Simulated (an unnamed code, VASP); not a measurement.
# Cross-check of V4P4O19 (V_O hop (2.5 A)) between VASP and the unnamed code

Wanted: the spread between two codes on one cell, functional and k mesh. The unnamed-code run is a path of several images between two structures; VASP solves one of them, and the two are compared there.

Method: plane waves, with VASP 6.6.1 beside it; PBEsol, in the unnamed code.

## (1) Starting point

The cell holds 27 atoms: 4 V, 4 P and 19 O. Cell: a = 7.231 Å, b = 7.011 Å, c = 7.268 Å, α = 90.0°, β = 116.4°, γ = 90.0°. It derives from VPO5 (VPO5 (Cc)). Regions: defect, 6 atoms (1 P, 4 O and 1 V); mover, 1 atom (1 O). Nearest the centre at fractional (0.536, 0.624, 0.390): O16 at 1.71 Å, P8 at 1.91 Å, O19 at 2.23 Å, O11 at 2.31 Å, O13 at 2.34 Å, V1 at 2.93 Å, O21 at 3.01 Å, V2 at 3.12 Å. The cell carries charge +2.0.

## (2) the unnamed code: path of images, PBEsol

The unnamed code runs on its default PAW (the set named soft_2) files.

A single point takes one fixed geometry, so differences don't come from the geometry; what else differs is listed under the comparison.

The input, input.yaml:

```yaml
crystal:
  lattice:
    - [7.23135353, 0.0, 0.02315873]
    - [0.0, 7.01126216, 0.0]
    - [-3.25407697, 0.0, 6.49855977]
  atoms:
    - { symbol: V, position: [0.19801211, 0.73251714, 0.4670153] }
    - { symbol: V, position: [0.73617627, 0.19610424, 0.48484666] }
    - { symbol: V, position: [0.22623842, 0.24608824, 0.96731743] }
    - { symbol: V, position: [0.71419021, 0.77738774, 0.95874141] }
    - { symbol: P, position: [0.01175389, 0.85632664, 0.76480056] }
    - { symbol: P, position: [0.50317793, 0.39185724, 0.74951385] }
    - { symbol: P, position: [0.00340523, 0.1257369, 0.25565824] }
    - { symbol: P, position: [0.43398468, 0.68337615, 0.1868183] }
    - { symbol: O, position: [0.18285299, -0.01514318, 0.92709658] }
    - { symbol: O, position: [0.6546589, 0.52058929, 0.92521302] }
    - { symbol: O, position: [0.32967677, 0.50183749, 0.57459021] }
    - { symbol: O, position: [0.83447523, 0.96798764, 0.58713248] }
    - { symbol: O, position: [0.337743, 0.50329959, 0.08218328] }
    - { symbol: O, position: [0.83437336, 0.01090393, 0.07982841] }
    - { symbol: O, position: [0.15333893, 0.99175823, 0.42988762] }
    - { symbol: O, position: [0.39491714, 0.76753922, 0.35337176] }
    - { symbol: O, position: [0.90567417, 0.25740261, 0.36398743] }
    - { symbol: O, position: [0.12393838, 0.24425816, 0.16693939] }
    - { symbol: O, position: [0.60018513, 0.78213839, 0.15699934] }
    - { symbol: O, position: [0.11558918, 0.72280061, 0.67507277] }
    - { symbol: O, position: [0.62992002, 0.29444004, 0.64980592] }
    - { symbol: O, position: [0.41626981, 0.24928105, 0.8538785] }
    - { symbol: O, position: [0.91827507, 0.7340691, 0.87539949] }
    - { symbol: O, position: [0.00045594, 0.66631788, 0.27007507] }
    - { symbol: O, position: [0.53163971, 0.1506607, 0.28295078] }
    - { symbol: O, position: [0.02570467, 0.30371173, 0.76863405] }
    - { symbol: O, position: [0.52278605, 0.84715589, 0.75770441] }
total_charge: 2
basis:
  ecutwfc: 420
  xc_grid: 2
hamiltonian:
  xc: pbesol
kpoints:
  mp_grid: { grid: [1, 1, 1], shift: [0.25, 0.25, 0.25] }
scf:
  occupations: { method: fixed }
  max_iter: 80
output:
  forces: true
neb:
  images: 5
  f_tol: 0.03
  climbing: true
  initial_path: idpp
  max_iterations: 45
  order_check: false
  final_atoms:
    - { symbol: V, position: [0.19164932, 0.7244214, 0.47937331] }
    - { symbol: V, position: [0.72970478, 0.21550421, 0.47051877] }
    - { symbol: V, position: [0.20863279, 0.25402655, 0.95749746] }
    - { symbol: V, position: [0.72007809, 0.80316977, 0.96987187] }
    - { symbol: P, position: [-0.01017278, 0.86717412, 0.76573288] }
    - { symbol: P, position: [0.49788613, 0.37837784, 0.74734053] }
    - { symbol: P, position: [0.03465158, 0.11412324, 0.2623948] }
    - { symbol: P, position: [0.56682653, 0.54963276, 0.15255425] }
    - { symbol: O, position: [0.16138269, -0.00546063, 0.92497224] }
    - { symbol: O, position: [0.63737564, 0.50072864, 0.96160865] }
    - { symbol: O, position: [0.36995618, 0.52613226, 0.58096465] }
    - { symbol: O, position: [0.81256549, 0.97959958, 0.60105176] }
    - { symbol: O, position: [0.34210722, 0.48933305, 0.06612619] }
    - { symbol: O, position: [0.84351533, 0.0232814, 0.07732124] }
    - { symbol: O, position: [0.20332906, 0.96272791, 0.39137681] }
    - { symbol: O, position: [0.70649094, 0.46960374, 0.36308854] }
    - { symbol: O, position: [0.95481238, 0.20264909, 0.40444528] }
    - { symbol: O, position: [0.13215174, 0.25836431, 0.17543734] }
    - { symbol: O, position: [0.6012716, 0.76484301, 0.15045609] }
    - { symbol: O, position: [0.09455678, 0.7440009, 0.66064865] }
    - { symbol: O, position: [0.63550169, 0.28161942, 0.66927596] }
    - { symbol: O, position: [0.37972131, 0.2407464, 0.81698521] }
    - { symbol: O, position: [0.90879651, 0.72672721, 0.87663656] }
    - { symbol: O, position: [0.00256625, 0.65140713, 0.27811972] }
    - { symbol: O, position: [0.53365599, 0.14568671, 0.27457442] }
    - { symbol: O, position: [0.00795354, 0.32557022, 0.76876298] }
    - { symbol: O, position: [0.52540483, 0.86240287, 0.76721796] }
```

On the command line:

```
$ dft run input.yaml --threads 4 --pin off --max-ram 7536MiB --backend cpu --events-out ev --progress --plain --runs-dir out
```

Numbers of over 12 decimals in the logs are rounded to 6 here.

The log of the run:

```text
Warning: neb: disabling space-group detection — the band's intermediate images generally break the endpoint symmetry, so the full k-mesh is solved, and no spatial operation symmetrises the density, except that a semilocal band can use its path's symmetry ahead of convergence
Engine: dft, aarch64-unknown-linux-gnu
Pseudopotentials: kind: paw
Pseudopotential: V, paw, valence charge 13, recommended cutoff 420 eV (normal), V.paw
Pseudopotential: P, paw, valence charge 5, recommended cutoff 420 eV (normal), P.paw
Pseudopotential: O, paw, valence charge 6, recommended cutoff 420 eV (normal), O.paw
Functional definition: PBEsol
  exchange = pbesol_x
  correlation = pbesol_c
parallel-image band execution: 4 concurrent image workers
NEB image 0
Crystal: 27 atoms, lattice volume = 330.011 Å³
Basis set: ecut = 420 eV, 6445 PW (Γ), exchange–correlation on 100×96×100 points (8 copies of the dense FFT grid, shifted against one another)
Bands: 119, of which v1, the nominal top of the filled ones, is band 92 counted from 1 (91 counted from 0)
Symmetry: 1 space group operations
k-points: 1
Non-local potential: V, projectors of the file, l = 0: 3, l = 1: 2, l = 2: 3, l = 3: 1
Non-local potential: P, projectors of the file, l = 0: 2, l = 1: 2, l = 2: 2
Non-local potential: O, projectors of the file, l = 0: 2, l = 1: 2, l = 2: 1
PAW form: soft (Blöchl's): semilocal exchange-correlation on the pseudo side does not see the compensation charge
PAW frozen core: V, regenerated for the run's functional, and the local potential with it (the file was generated under x = pbe(κ = 0.804, μ = 0.219515), c = pbe(β = 0.066725))
PAW frozen core: P, regenerated for the run's functional, and the local potential with it (the file was generated under x = pbe(κ = 0.804, μ = 0.219515), c = pbe(β = 0.066725))
PAW frozen core: O, regenerated for the run's functional, and the local potential with it (the file was generated under x = pbe(κ = 0.804, μ = 0.219515), c = pbe(β = 0.066725))
PAW one-centre angular grid: V, 590 points (default); XC on 64 Gauss nodes
PAW one-centre angular grid: P, 110 points (default); XC on 64 Gauss nodes
PAW one-centre angular grid: O, 110 points (default); XC on 64 Gauss nodes
Initial density: superposition of atomic densities (neutral atoms scaled as one to the charged cell's electrons: chi_scale 0, normalization atom), corrected by the library's trained network
Initial wavefunctions: pseudopotential atomic-orbital guess
Functional: x = pbesol(κ = 0.804, μ = 0.123457), c = pbesol(β = 0.046)
SCF iter   1: F=—  HF=-25181.600857 eV  |F-HF|=—  |Δ(HF+E_count)|=         —  Δρ=4.40e-2  dr2=8.37e0  ethr=1.77e-3  ⟨swp⟩=6.0  Hψ=394  notcnv=0  defer=23
preconditioner: auto → Resta (q_TF=auto, 2.475 Å⁻¹)  ε∞=5.7  [insulator: Δε(μ)=1.738 eV  Ē_g=11.570 eV  n_scr=74 (ndim 8)  ℏωp=25.2 eV  f_vac=0.137  ε∞_Penn≈5.7]
SCF iter   2: F=—  HF=-25182.529597 eV  |F-HF|=—  |Δ(HF+E_count)|=   9.29e-1  Δρ=6.27e-2  dr2=1.36e1  ethr=1.77e-3  ⟨swp⟩=4.0  Hψ=229  notcnv=0  defer=25
SCF iter   3: F=—  HF=-25180.969149 eV  |F-HF|=—  |Δ(HF+E_count)|=    1.56e0  Δρ=2.45e-2  dr2=1.98e0  ethr=1.77e-3  ⟨swp⟩=2.0  Hψ=162  notcnv=0  defer=25
SCF iter   4: F=—  HF=-25180.781586 eV  |F-HF|=—  |Δ(HF+E_count)|=   1.88e-1  Δρ=9.79e-3  dr2=4.13e-1  ethr=1.07e-3  ⟨swp⟩=3.0  Hψ=192  notcnv=0  defer=24
SCF iter   5: F=—  HF=-25180.753712 eV  |F-HF|=—  |Δ(HF+E_count)|=   2.79e-2  Δρ=6.37e-3  dr2=1.69e-1  ethr=2.25e-4  ⟨swp⟩=2.0  Hψ=129  notcnv=0  defer=25
SCF iter   6: F=—  HF=-25180.734601 eV  |F-HF|=—  |Δ(HF+E_count)|=   1.91e-2  Δρ=1.04e-3  dr2=6.32e-3  ethr=9.19e-5  ⟨swp⟩=3.0  Hψ=143  notcnv=0  defer=25
SCF iter   7: F=—  HF=-25180.734853 eV  |F-HF|=—  |Δ(HF+E_count)|=   2.52e-4  Δρ=1.22e-3  dr2=5.40e-3  ethr=3.43e-6  ⟨swp⟩=2.0  Hψ=186  notcnv=0  defer=25
SCF iter   8: F=—  HF=-25180.734672 eV  |F-HF|=—  |Δ(HF+E_count)|=   1.81e-4  Δρ=6.55e-4  dr2=1.77e-3  ethr=2.93e-6  ⟨swp⟩=3.0  Hψ=159  notcnv=0  defer=25
SCF iter   9: F=—  HF=-25180.734659 eV  |F-HF|=—  |Δ(HF+E_count)|=   1.27e-5  Δρ=2.94e-4  dr2=3.91e-4  ethr=9.63e-7  ⟨swp⟩=2.0  Hψ=164  notcnv=0  defer=25
SCF iter  10: F=—  HF=-25180.734763 eV  |F-HF|=—  |Δ(HF+E_count)|=   1.04e-4  Δρ=1.22e-4  dr2=7.24e-5  ethr=2.12e-7  ⟨swp⟩=3.0  Hψ=140  notcnv=0  defer=22
[...]
SCF iter  13: F=—  HF=-25180.734994 eV  |F-HF|=—  |Δ(HF+E_count)|=   2.22e-6  Δρ=2.26e-5  dr2=2.69e-6  ethr=7.10e-9  ⟨swp⟩=2.0  Hψ=142  notcnv=0  defer=23
[...]
NEB image 3
iter 1 solved again at ethr=2.80e-7 eV; its pass at ethr=3.10e-3 eV (dr2=5.14e-4 eV) is discarded
SCF iter   1: F=—  HF=-25179.777707 eV  |F-HF|=—  |Δ(HF+E_count)|=         —  Δρ=5.01e-4  dr2=5.40e-4  ethr=2.80e-7  ⟨swp⟩=3.0  Hψ=406  notcnv=0  defer=25
preconditioner: auto → Resta (q_TF=auto, 2.475 Å⁻¹)  ε∞=5.6  [insulator: Δε(μ)=2.213 eV  Ē_g=11.761 eV  n_scr=74 (ndim 8)  ℏωp=25.2 eV  f_vac=0.137  ε∞_Penn≈5.6]
SCF iter   2: F=—  HF=-25179.777657 eV  |F-HF|=—  |Δ(HF+E_count)|=   4.93e-5  Δρ=3.66e-4  dr2=3.97e-4  ethr=2.80e-7  ⟨swp⟩=2.0  Hψ=160  notcnv=0  defer=25
SCF iter   3: F=—  HF=-25179.777607 eV  |F-HF|=—  |Δ(HF+E_count)|=   5.04e-5  Δρ=2.88e-4  dr2=3.00e-4  ethr=2.16e-7  ⟨swp⟩=2.0  Hψ=194  notcnv=0  defer=21
[...]
SCF 73 converged in 8 iterations: F = -25179.777632 eV  dr2 = 5.53e-8
NEB image 1
NSCF: frozen V_eff on 1 k-points
NEB image 2
NSCF: frozen V_eff on 1 k-points
NEB image 4
NSCF: frozen V_eff on 1 k-points
NEB image 5
NSCF: frozen V_eff on 1 k-points
NEB image 3
NSCF: frozen V_eff on 1 k-points
the band table was solved once a step of the walk had ended and its energy, with any forces and stress, was formed, with the checks that follow a solve (623 applications of the Hamiltonian). They found nothing against the state; the energy, forces and stress were not computed again (output.eigenvalues in the input reference)
NEB iter  15: max|band force component| = 2.316e-2 eV/Å  barrier→ = 0.9574 eV  barrier← = 1.7610 eV  CI = image 3  Δτ_max = 0.0000 Å  (8 SCF iters)
SCF converged after 8 iterations
Free energy (F): -25179.777632 eV
Harris-Foulkes:  -25179.777632 eV  (|F-HF|=1.60e-8)
Internal energy: -25179.777632 eV  (E = F + TS)
E sigma→0 (E₀):  -25179.777632 eV
Fermi energy:    3.675699 eV
--- Per-component energies (eV) ---
  E_band       = -1768.483812
  E_kinetic    = 4951.564125
  E_local      = -15502.190941  (includes V_loc(G=0)·N_el)
  E_nonlocal   = 836.381502
  E_hartree    = 6034.758870
  E_xc         = -2125.312622
  E_vxc        = -2650.138672  (∫ρ·V_xc dr)
  E_paw        = -9440.823593  (= ΣΔE_a)
  E_vpaw       = -1473.668718  (= ΣTr[D̂ρ^β])
  E_aug_tail   = 0.047219  (compensation charges beyond the density's cutoff)
  E_ewald      = -9935.655763
  E_core_change = 1.453571  (= ΣΔE_core)
  E_smearing   = -0.000000  (= −TS)
  E_closure    = -0.000000  (closes the sum)
  E_deformation_potential = 26.299029  (in the stress; not in F)
  Σ components = -25179.777632   (vs F -25179.777632, Δ=0.00e0)
--- Forces (eV/Å), atoms counted from 1 ---
  atom   1  V     -0.00536041    -0.00686119     0.00177359
  atom   2  V      0.00320248    -0.00177077    -0.00193373
  atom   3  V      0.00529604     0.00337722    -0.00293601
  atom   4  V     -0.00037418     0.00537745     0.00225081
  atom   5  P      0.00500521    -0.00852724     0.01099777
  atom   6  P      0.00461801     0.00704644     0.00686368
  atom   7  P      0.00473725     0.00558997     0.01117979
  atom   8  P      0.00295094     0.00336994    -0.00939426
  atom   9  O     -0.00368395    -0.00240743    -0.00490030
  atom  10  O     -0.00235669    -0.00228124    -0.00194595
  atom  11  O      0.00061153    -0.00048712    -0.00645629
  atom  12  O     -0.00552073     0.00020497    -0.00240481
  atom  13  O     -0.00626655    -0.00886522     0.01015868
  atom  14  O      0.00109869    -0.00211108    -0.00536273
  atom  15  O      0.00056662    -0.00189083    -0.00495582
  atom  16  O     -0.00673429    -0.00446655     0.00657693
  atom  17  O      0.00071153    -0.00240633    -0.00381298
  atom  18  O     -0.00572863     0.00157112    -0.00277130
  atom  19  O      0.00260089     0.00149541    -0.00172027
  atom  20  O      0.00997780     0.01279596     0.00731337
  atom  21  O     -0.00097616    -0.00122596    -0.00318773
  atom  22  O     -0.00522414    -0.00153643     0.00051477
  atom  23  O     -0.00005946    -0.00039765    -0.00911444
  atom  24  O     -0.00020531     0.00089668     0.00059431
  atom  25  O      0.00014881     0.00105301     0.00187673
  atom  26  O      0.00082445     0.00149758     0.00135653
  atom  27  O      0.00005084     0.00082221    -0.00055751
  max |Σ_I F_I| component: 1.37e-4 eV/Å
--- Band table (eV) ---
  k-point 0: bands = [... 88 lower, 3.4368, 3.5154, 3.6358, 3.6757, 5.8882, 6.0041, 6.1766, 6.4477, ... 23 higher]
this run last wrote the band of iteration 15 to <dir>; this run last wrote the band within `neb.f_tol` of iteration 14 to <dir>
--- NEB band (7 images, 15 band iterations, 851 SCF iterations) ---
  forward barrier  = 0.957365 eV
  backward barrier = 1.760969 eV
  climbing image's point = of an order that was not read
  energies are F+E_penalty+E_count in eV, relative to image 0
  image     s (Å)  Δ vs image 0  max|band force component| (eV/Å)
      0    0.0000      0.000000                                 —
      1    0.6101      0.113582                          9.042e-3
      2    1.2202      0.614027                          2.256e-2
  *   3    1.8303      0.957365                          1.280e-2
      4    2.6301      0.506907                          2.316e-2
      5    3.4282     -0.374908                          2.121e-2
      6    4.2261     -0.803604                                 —
  climbing-image geometry (image 3):
  cell:  # Å, volume = 330.0113 Å³
    - [7.23135353, 0.0, 0.02315873]
    - [0.0, 7.01126216, 0.0]
    - [-3.25407697, 0.0, 6.49855977]
  atoms:
    - { symbol: V, position: [0.199633, 0.720860, 0.478357] }
    - { symbol: V, position: [0.742573, 0.201650, 0.489576] }
    - { symbol: V, position: [0.218907, 0.256096, 0.958600] }
    - { symbol: V, position: [0.709110, 0.777681, 0.948208] }
    - { symbol: P, position: [0.00431697, 0.863064, 0.765713] }
    - { symbol: P, position: [0.505586, 0.383646, 0.753704] }
    - { symbol: P, position: [0.016588, 0.114620, 0.250560] }
    - { symbol: P, position: [0.492933, 0.636631, 0.207158] }
    - { symbol: O, position: [0.170099, -0.0043434, 0.921599] }
    - { symbol: O, position: [0.652668, 0.519279, 0.926227] }
    - { symbol: O, position: [0.326330, 0.492586, 0.580199] }
    - { symbol: O, position: [0.822192, 0.967792, 0.586615] }
    - { symbol: O, position: [0.329218, 0.510296, 0.054561] }
    - { symbol: O, position: [0.840711, 0.00548247, 0.074291] }
    - { symbol: O, position: [0.185185, 0.973834, 0.403112] }
    - { symbol: O, position: [0.560858, 0.620982, 0.429356] }
    - { symbol: O, position: [0.927950, 0.230875, 0.376373] }
    - { symbol: O, position: [0.122124, 0.251181, 0.160545] }
    - { symbol: O, position: [0.575412, 0.794900, 0.126781] }
    - { symbol: O, position: [0.110108, 0.736414, 0.668715] }
    - { symbol: O, position: [0.632681, 0.279305, 0.661954] }
    - { symbol: O, position: [0.416543, 0.242262, 0.856603] }
    - { symbol: O, position: [0.919976, 0.729082, 0.875099] }
    - { symbol: O, position: [0.00325796, 0.654853, 0.279571] }
    - { symbol: O, position: [0.538495, 0.166878, 0.284370] }
    - { symbol: O, position: [0.018884, 0.314250, 0.757538] }
    - { symbol: O, position: [0.523551, 0.843241, 0.739525] }
```

The job ended after 3.1 min (4 threads of Arm Neoverse V2, shared host).

In the SCF lines HF is the Harris–Foulkes energy and dr2 the Hartree energy of the density residual, in eV; the loop may stop once dr2 is under the threshold and the program's other checks hold. Hψ counts applications of the Hamiltonian.

(Part 1 of 2 ends here.)

[Lines on the potential files, build, host, timing and source positions are cut from VASP's logs without a mark.]

[Logs are printed without paths, hosts, clocks, repeated set-up lines and the standing remarks that a program may print on its own settings, such as how far it seeks lower states.]

[Hosts, paths, dates, database ids (printed as entryN), source tags and the programs' standing remarks are cut or masked in the printed files.]

[VASP runs that did not converge can be left out without a line of their own.]
